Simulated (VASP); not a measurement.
# Hf7NO16 (a cell with a defect) in VASP: a series of runs

Runs on Hf7NO16 (a cell with a defect). Level: PBE0. Tasks: single point.

Everything below comes from runs of VASP 6.6.1. Logs are shortened: lines on timing, memory, paths and dates and some standing lists are left out, and cuts for length are marked.

### Step 1. The cell of the first run

The cell holds a defect, 24 atoms: a = 7.471 Å, b = 6.784 Å, c = 7.336 Å, α = 63.75°, β = 65.72°, γ = 61.72°.

### Step 2. Single point, PBE0

Contents of POSCAR:

```
Hf7NO16
1.0
   -0.8929106187      5.2124939765      5.2775973300
    4.2687115496      0.0000000000      5.2725637241
    5.1616221682      5.2124939765     -0.0050336059
Hf N O
7 1 16
Direct
    0.4370226986      0.2769305103      0.0222500000
    0.9322269624      0.7767690172      0.5150784657
    0.0083439152      0.7811105115      0.9461557106
    0.5035508796      0.2743230638      0.4444854548
    0.0651244006      0.2121719656      0.4896207736
    0.5473818715      0.7555463759      0.9658807682
    0.9793700220      0.2296578400      0.0543686350
    0.5765034091      0.5996576263      0.5182567058
    0.1000809815      0.8551147312      0.6198258998
    0.6331804302      0.3512041300      0.1143716106
    0.0929703588      0.4207549516      0.1299932700
    0.6094846614      0.9374586314      0.6478633947
    0.3423881514      0.6551126990      0.9371448304
    0.8730325327      0.1526567423      0.3854000109
    0.3800744133      0.1227886704      0.3464662936
    0.8803875312      0.5858408313      0.8623141340
    0.3019941167      0.0505856326      0.0273805840
    0.7833173785      0.5305574729      0.5212542516
    0.0327552948      0.1328840935      0.8019285811
    0.5821826361      0.5824840125      0.3228036736
    0.1851556701      0.4699170001      0.4829586012
    0.6904952041      0.9739851522      0.9728764016
    0.5094942568      0.3910754855      0.6718386273
    0.9534822232      0.8814128529      0.1994833218
```

Contents of INCAR.step1:

```
ALGO = Normal ; EDIFF = 1E-5
ENCUT = 520 ; GGA = PE
GGA_COMPAT = False ; ISIF = 2
ISMEAR = -1 ; LASPH = True
LCHARG = False ; LREAL = False
LWAVE = True ; NBANDS = 104
NELECT = 172.0 ; NELM = 120
PREC = Accurate ; SIGMA = 0.01
```

Contents of INCAR.step2:

```
AEXX = 0.25 ; ALGO = Normal
EDIFF = 1E-6 ; ENCUT = 520
GGA = PE ; GGA_COMPAT = False
ISIF = 2 ; ISMEAR = -1
ISTART = 1 ; LASPH = True
LCHARG = False ; LHFCALC = True
LREAL = False ; LWAVE = False
NBANDS = 104 ; NELECT = 172.0
NELM = 120 ; PREC = Accurate
PRECFOCK = Fast ; SIGMA = 0.01
```

Contents of KPOINTS:

```
Automatic mesh
0
Gamma
  1 1 1
  0.25 0.25 0.25
```

Potentials or basis: VASP PAW PBE potentials, release 64 (Hf_pv, N, O).

On the command line:

```bash
cat potpaw_PBE.64/Hf_pv/POTCAR potpaw_PBE.64/N/POTCAR potpaw_PBE.64/O/POTCAR > POTCAR
cp INCAR.step1 INCAR
mpirun -np 1 vasp_std > vasp.out
cp INCAR.step2 INCAR
mpirun -np 1 vasp_std > vasp.out
```

OUTCAR:

```text
AEXX = 0.25
   EDIFF = 1E-6
   ENCUT = 520
   GGA = PE
   ISIF = 2
   ISMEAR = -1
   ISTART = 1
   LASPH = True
   LHFCALC = True
   LREAL = False
   NELECT = 172.0
   NELM = 120
   PREC = Accurate
   PRECFOCK = Fast

 ion  position               nearest neighbor table
   1  0.437  0.277  0.022-  15 2.08  22 2.09  10 2.16  13 2.17  17 2.18  11 2.20  23 2.23   4 3.32
                             6 3.41   5 3.41   3 3.42   7 3.49   6 3.53
   2  0.932  0.777  0.515-   9 2.06  24 2.06  21 2.07  12 2.11  14 2.18  16 2.25  18 2.38   6 3.37
                             4 3.39   7 3.44   5 3.45   3 3.45   5 3.55
   3  0.008  0.781  0.946-  22 2.07  24 2.08   9 2.09  11 2.12  13 2.20  19 2.21  16 2.33   5 3.36
                             7 3.36   1 3.42   2 3.45   6 3.47   7 3.56
   4  0.504  0.274  0.444-  21 2.07  12 2.08  10 2.12  15 2.13  20 2.14  23 2.16  14 2.38   8 2.81
                             1 3.32   5 3.36   2 3.39   7 3.51   6 3.61
   5  0.065  0.212  0.490-  19 2.04  15 2.05   9 2.10  14 2.13  18 2.21  21 2.29  11 2.35   3 3.36
                             4 3.36   1 3.41   2 3.45   7 3.45   2 3.55
   6  0.547  0.756  0.966-  17 2.05  13 2.06  12 2.07  16 2.14  22 2.23  10 2.32  20 2.42   2 3.37
                             1 3.41   3 3.47   7 3.51   1 3.53   4 3.61
   7  0.979  0.230  0.054-  19 2.06  17 2.09  14 2.12  16 2.13  11 2.19  24 2.19  10 2.22   3 3.36
                             2 3.44   5 3.45   1 3.49   4 3.51   6 3.51   3 3.56
   8  0.577  0.600  0.518-  18 1.39  20 1.47  23 1.52   4 2.81
   9  0.100  0.855  0.620-   2 2.06   3 2.09   5 2.10
  10  0.633  0.351  0.114-   4 2.12   1 2.16   7 2.22   6 2.32
  11  0.093  0.421  0.130-   3 2.12   7 2.19   1 2.20   5 2.35
  12  0.609  0.937  0.648-   6 2.07   4 2.08   2 2.11
  13  0.342  0.655  0.937-   6 2.06   1 2.17   3 2.20
  14  0.873  0.153  0.385-   7 2.12   5 2.13   2 2.18   4 2.38
  15  0.380  0.123  0.346-   5 2.05   1 2.08   4 2.13
  16  0.880  0.586  0.862-   7 2.13   6 2.14   2 2.25   3 2.33
  17  0.302  0.051  0.027-   6 2.05   7 2.09   1 2.18
  18  0.783  0.531  0.521-   8 1.39   5 2.21   2 2.38
  19  0.033  0.133  0.802-   5 2.04   7 2.06   3 2.21
  20  0.582  0.582  0.323-   8 1.47   4 2.14   6 2.42
  21  0.185  0.470  0.483-   4 2.07   2 2.07   5 2.29
  22  0.690  0.974  0.973-   3 2.07   1 2.09   6 2.23
  23  0.509  0.391  0.672-   8 1.52   4 2.16   1 2.23
  24  0.953  0.881  0.199-   2 2.06   3 2.08   7 2.19

  LATTYP: Found a base centered monoclinic cell.
 ALAT       =    10.3232492453
 B/A-ratio  =     1.0098552990
 C/A-ratio  =     0.6571515134
 COS(beta)  =    -0.6284796799

  Lattice vectors:

 A1 = (  -5.1616221683,   5.2124939765,   0.0050336059)
 A2 = (  -5.1616221682,  -5.2124939765,   0.0050336059)
 A3 = (   4.2687115496,   0.0000000000,   5.2725637241)

Analysis of symmetry for initial positions (statically):
=====================================================================
[... 172 lines left out ...]
   PRECFOCK=fast      Normal, Fast or Accurate (Low or Medium for compatibility)
   ENCUT4O =  -1.0   cutoff for four orbital integrals eV
   NKREDX  =     1    reduce k-point grid by
   NKREDY  =     1    reduce k-point grid by
   NKREDZ  =     1    reduce k-point grid by
   AEXX    =    0.2500 exact exchange contribution
   HFSCREEN=    0.0000 screening length (either q_TF or 0.3 A-1)
   HFSCREENC=   0.0000 screening length for correlation (either q_TF or 0.3 A-1)
   ENCUTFOCK=  -1.0 apply spherical cutoff to Coloumb kernel
   IVDW    =     0    specifies the selected vdW correction
   LEPSILON=     F    determine dielectric tensor
   LRPA    =     F    only Hartree local field effects (RPA)
 non-spin polarized calculation
  energy-cutoff  :      520.00
  volume of cell :      283.94
 maximum number of plane-waves:      7636
 NGX is ok and might be reduce to    56
  NGX = 30; NGY = 28; NGZ = 30

 number of electron     172.0000001 magnetization

 Free energy of the ion-electron system (eV)
  ---------------------------------------------------
  ext. energy  EPLUGINS =         0.00000000
  ---------------------------------------------------
  free energy    TOTEN  =      -290.27457736 eV

  energy without entropy =     -290.27457736  energy(sigma->0) =     -290.27457736

 E-fermi :   1.8902     XC(G=0):  -8.6838

 val. band max:        1.6356543896   @ k =   0.2500   0.2500   0.2500
 cond. band min:       7.5344185361   @ k =   0.2500   0.2500   0.2500
 fundamental gap:      5.8987641465
 Fermi energy:         1.8902005842

 k-point     1 :       0.2500    0.2500    0.2500
  band No.  band energies     occupation
      1     -30.3774      2.00000
      2     -30.3376      2.00000
      3     -30.3052      2.00000
      4     -30.2640      2.00000
      5     -30.2153      2.00000
      6     -30.1803      2.00000
[... 90 lines left out ...]
     97       9.1467      0.00000
     98       9.3331      0.00000

 k-point     2 :       0.0000   -0.2500   -0.0000
  band No.  band energies     occupation
      1     -30.3681      2.00000
      2     -30.3355      2.00000
      3     -30.3106      2.00000
      4     -30.2675      2.00000
      5     -30.2172      2.00000
      6     -30.1856      2.00000
[... 90 lines left out ...]
     97       9.2189      0.00000
     98       9.4375      0.00000
 [bands above 98 left out]

------------------------ aborting loop because EDIFF is reached ----------------------------------------

  FORCE on cell =-STRESS in cart. coord.  units (eV):
  Direction    XX          YY          ZZ          XY          YZ          ZX
  --------------------------------------------------------------------------------------
  -------------------------------------------------------------------------------------
  Total       -4.5441882    -10.1465207    -11.7147630     -9.8939901    -12.1234918      0.2733886
  in kB      -25.6413291    -57.2534107    -66.1024761    -55.8284657    -68.4087951      1.5426400
  external PRESSURE =     -49.6657386 kB  Pullay stress =       0.0000000 kB

 VOLUME and BASIS-vectors are now :
 -----------------------------------------------------------------------------
  energy-cutoff  :      520.00
  volume of cell :      283.94
      direct lattice vectors                 reciprocal lattice vectors
    -0.892910619  5.212493977  5.277597330    -0.096792351  0.095923372  0.078363895
     4.268711550  0.000000000  5.272563724     0.096977163 -0.095923372  0.111147536
     5.161622168  5.212493977 -0.005033606     0.096792351  0.095923372 -0.078363895

 POSITION                                       TOTAL-FORCE (eV/Angst)
 -----------------------------------------------------------------------------------
      0.90676      2.39396      3.76645         0.076089      0.238768     -0.044747
      5.14205      7.54407      9.01289        -0.084283      0.000846      0.178877
      8.21058      4.97532      4.15773         0.140479     -0.032922      0.320825
      3.01565      4.94163      4.10169        -0.138684     -0.095057      0.165555
      3.37479      2.89161      1.45993        -0.004104      0.211363     -0.025546
      7.72196      7.88787      6.86767        -0.021515     -0.095520      0.197603
[... 16 lines left out ...]
      4.68223      6.15769      4.74749        -0.164758     -0.297001      0.616454
      3.94078      6.00983      9.67840         0.024140      0.116790      0.078160
 -----------------------------------------------------------------------------------
    total drift:                                0.000739     -0.000789      0.000244

  FREE ENERGIE OF THE ION-ELECTRON SYSTEM (eV)
  ---------------------------------------------------
  free  energy   TOTEN  =      -290.2745773590 eV

  energy  without entropy=     -290.2745773590  energy(sigma->0) =     -290.27457736
```

OSZICAR.step1:

```text
N       E                     dE             d eps       ncg     rms          rms(c)
DAV:   1     0.121451594424E+04    0.12145E+04   -0.97432E+04   416   0.164E+03
DAV:   2    -0.174039253708E+03   -0.13886E+04   -0.13465E+04   504   0.431E+02
DAV:   3    -0.264762287172E+03   -0.90723E+02   -0.90140E+02   480   0.101E+02
DAV:   4    -0.266745010005E+03   -0.19827E+01   -0.19762E+01   520   0.153E+01
DAV:   5    -0.266782589233E+03   -0.37579E-01   -0.37512E-01   496   0.200E+00    0.139E+02
DAV:   6    -0.226298977872E+03    0.40484E+02   -0.22456E+02   464   0.444E+01    0.118E+02
DAV:   7    -0.225717504262E+03    0.58147E+00   -0.13162E+01   504   0.135E+01    0.695E+01
DAV:   8    -0.225725661872E+03   -0.81576E-02   -0.17815E+00   480   0.526E+00    0.137E+01
DAV:   9    -0.225621820930E+03    0.10384E+00   -0.53543E-01   488   0.290E+00    0.477E+00
DAV:  10    -0.225622306770E+03   -0.48584E-03   -0.83652E-02   512   0.100E+00    0.396E-01
DAV:  11    -0.225620872616E+03    0.14342E-02   -0.10160E-02   504   0.447E-01    0.471E-01
DAV:  12    -0.225621353619E+03   -0.48100E-03   -0.29860E-03   496   0.184E-01    0.139E-01
DAV:  13    -0.225621501420E+03   -0.14780E-03   -0.39215E-04   488   0.806E-02    0.128E-01
DAV:  14    -0.225621532828E+03   -0.31408E-04   -0.56986E-05   472   0.285E-02    0.354E-02
DAV:  15    -0.225621547157E+03   -0.14330E-04   -0.21051E-05   352   0.163E-02    0.188E-02
DAV:  16    -0.225621548646E+03   -0.14883E-05   -0.28446E-06   256   0.588E-03
   1 F= -.22562155E+03 E0= -.22562155E+03  d E =-.295022E-12
```

Wall time 47 min (1 thread of Intel Xeon 8259CL, shared host); peak memory 0.5 GiB.

Results:

```yaml
Free_energy: -290.2746 eV
Largest_force: 0.994 eV/Å
```

Forces on the atoms (eV/Å):
```
Hf   0.076  0.239 -0.045
Hf  -0.084  0.001  0.179
Hf   0.140 -0.033  0.321
Hf  -0.139 -0.095  0.166
Hf  -0.004  0.211 -0.026
Hf  -0.022 -0.096  0.198
Hf  -0.088  0.030 -0.257
N   -0.808  0.130 -0.564
O    0.387 -0.232 -0.192
O    0.048 -0.022 -0.064
O   -0.256 -0.002  0.092
O   -0.029  0.150  0.066
O    0.058  0.243 -0.152
O   -0.196  0.019  0.078
O    0.369 -0.340  0.198
O    0.214 -0.079 -0.011
O   -0.009  0.036  0.182
O    0.024 -0.230 -0.185
O   -0.022 -0.086 -0.123
O    0.525  0.473 -0.261
O   -0.049  0.003 -0.123
O    0.005 -0.140 -0.169
O   -0.165 -0.297  0.616
O    0.024  0.117  0.078
```

Caveat: the k points lie up to 1.11 Å⁻¹ apart; the cell carries a net charge on a neutralising background, which shifts energy and pressure; the cell is charged against a uniform background, so pressure and absolute levels hang on convention; the PAW data sets were made with another functional, which shifts forces and pressure a little; spin-orbit coupling is left out, which moves the levels of the heavy elements.

### Step 3. Single point, PBE0

Contents of POSCAR:

```
Hf7NO16
1.0
   -0.8929106187      5.2124939765      5.2775973300
    4.2687115496      0.0000000000      5.2725637241
    5.1616221682      5.2124939765     -0.0050336059
Hf N O
7 1 16
Direct
    0.4328274812      0.2722739692      0.0268021754
    0.9487739238      0.7767992989      0.5146511318
    0.0054963344      0.7855986624      0.9482719778
    0.5057563706      0.2535082044      0.4333955784
    0.0739253339      0.2040371360      0.4903982224
    0.5432293942      0.7652684082      0.9374446171
    0.9777220034      0.2330360500      0.0542515622
    0.6097531499      0.5306608107      0.5269544670
    0.1165592561      0.8521195646      0.6115346318
    0.6207620644      0.3750939970      0.1196485394
    0.0880471109      0.4207561005      0.1408689227
    0.6128217172      0.9274160639      0.6299736225
    0.3420053541      0.6522794757      0.9210564438
    0.8572191415      0.1692800649      0.3949376974
    0.3893270105      0.1025227341      0.3453284173
    0.8813790568      0.5912477097      0.8584030647
    0.3020510673      0.0544271292      0.0200572815
    0.7533685951      0.5085454279      0.5914834836
    0.0346382957      0.1333577966      0.8017780515
    0.5944653489      0.6346744223      0.3460675357
    0.1918730850      0.4643479984      0.4738974434
    0.6876285073      0.9885470840      0.9524957524
    0.4859247054      0.4149159338      0.6565554769
    0.9444456925      0.8892859576      0.2037439031
```

Contents of INCAR.step1:

```
SYSTEM = Hf7NO16
PREC     = Accurate       ! precision mode
ENCUT    = 520            ! plane-wave cutoff, eV
EDIFF    = 1E-5           ! SCF threshold, eV
ISMEAR   = -1             ! smearing method
SIGMA    = 0.01           ! smearing width, eV
LREAL    = .FALSE.        ! projectors in reciprocal space
LASPH    = .TRUE.         ! aspherical terms in the spheres
NELM     = 120            ! most SCF steps
ALGO     = Normal         ! electronic algorithm
ISIF     = 2              ! what is computed and relaxed
LWAVE    = .TRUE.         ! write WAVECAR
LCHARG   = .FALSE.        ! write CHGCAR
GGA      = PE             ! functional
NELECT   = 170.0        
NBANDS   = 104            ! bands
GGA_COMPAT= .FALSE.
```

Contents of INCAR.step2:

```
SYSTEM = Hf7NO16
PREC     = Accurate       ! precision mode
ENCUT    = 520            ! plane-wave cutoff, eV
EDIFF    = 1E-6           ! SCF threshold, eV
ISMEAR   = -1             ! smearing method
SIGMA    = 0.01           ! smearing width, eV
LREAL    = .FALSE.        ! projectors in reciprocal space
LASPH    = .TRUE.         ! aspherical terms in the spheres
NELM     = 120            ! most SCF steps
ALGO     = Normal         ! electronic algorithm
ISIF     = 2              ! what is computed and relaxed
LWAVE    = .FALSE.        ! write WAVECAR
LCHARG   = .FALSE.        ! write CHGCAR
GGA      = PE             ! functional
LHFCALC  = .TRUE.         ! exact exchange
AEXX     = 0.25           ! exact-exchange fraction
PRECFOCK = Fast         
ISTART   = 1            
NELECT   = 170.0        
NBANDS   = 104            ! bands
GGA_COMPAT= .FALSE.
```

KPOINTS is that of step 2.

Potentials or basis: VASP PAW PBE potentials, release 64 (Hf_pv, N, O).

On the command line:

```bash
cat potpaw_PBE.64/Hf_pv/POTCAR potpaw_PBE.64/N/POTCAR potpaw_PBE.64/O/POTCAR > POTCAR
cp INCAR.step1 INCAR
mpirun -np 1 vasp_std > vasp.out
cp INCAR.step2 INCAR
mpirun -np 1 vasp_std > vasp.out
```

Wall time 48 min (1 thread of Intel Xeon 8259CL, shared host); peak memory 0.5 GiB.

Results (log left out):

```yaml
Free_energy: -297.3848 eV
Largest_force: 1.001 eV/Å
```

Forces in eV/Å, atoms in the order of the input:
```
Hf   0.040  0.213 -0.185
Hf   0.033  0.068  0.237
Hf   0.093 -0.003  0.354
Hf  -0.176 -0.172 -0.146
Hf  -0.174  0.348 -0.066
Hf  -0.005 -0.253  0.138
Hf  -0.180  0.006 -0.145
N   -0.035  0.076 -0.115
O    0.386 -0.380 -0.230
O    0.006  0.079 -0.113
O   -0.253  0.008  0.032
O    0.025  0.187  0.122
O    0.066  0.248 -0.114
O   -0.118  0.054  0.056
O    0.403 -0.351  0.379
O    0.153 -0.101  0.057
O    0.035  0.013  0.146
O   -0.202 -0.786 -0.362
O   -0.068 -0.097 -0.143
O    0.424  0.785 -0.453
O   -0.090 -0.017 -0.174
O    0.089 -0.092 -0.144
O   -0.453  0.005  0.820
O    0.002  0.163  0.049
```

Levels at points of the mesh, in eV from the Fermi level:
```
           k point  band 83  band 84  band 85  band 86  band 87  band 88
(0.25, 0.25, 0.25)    -0.60    -0.47    -0.33     4.06     6.50     6.65
```

Caveat: the k points lie up to 1.11 Å⁻¹ apart; the cell carries a net charge on a neutralising background, which shifts energy and pressure; the cell is charged against a uniform background, so pressure and absolute levels hang on convention; the standard files for N, O and F lose accuracy on very short bonds; the PAW data sets were made with another functional, which shifts forces and pressure a little; spin-orbit coupling is left out, which moves the levels of the heavy elements.
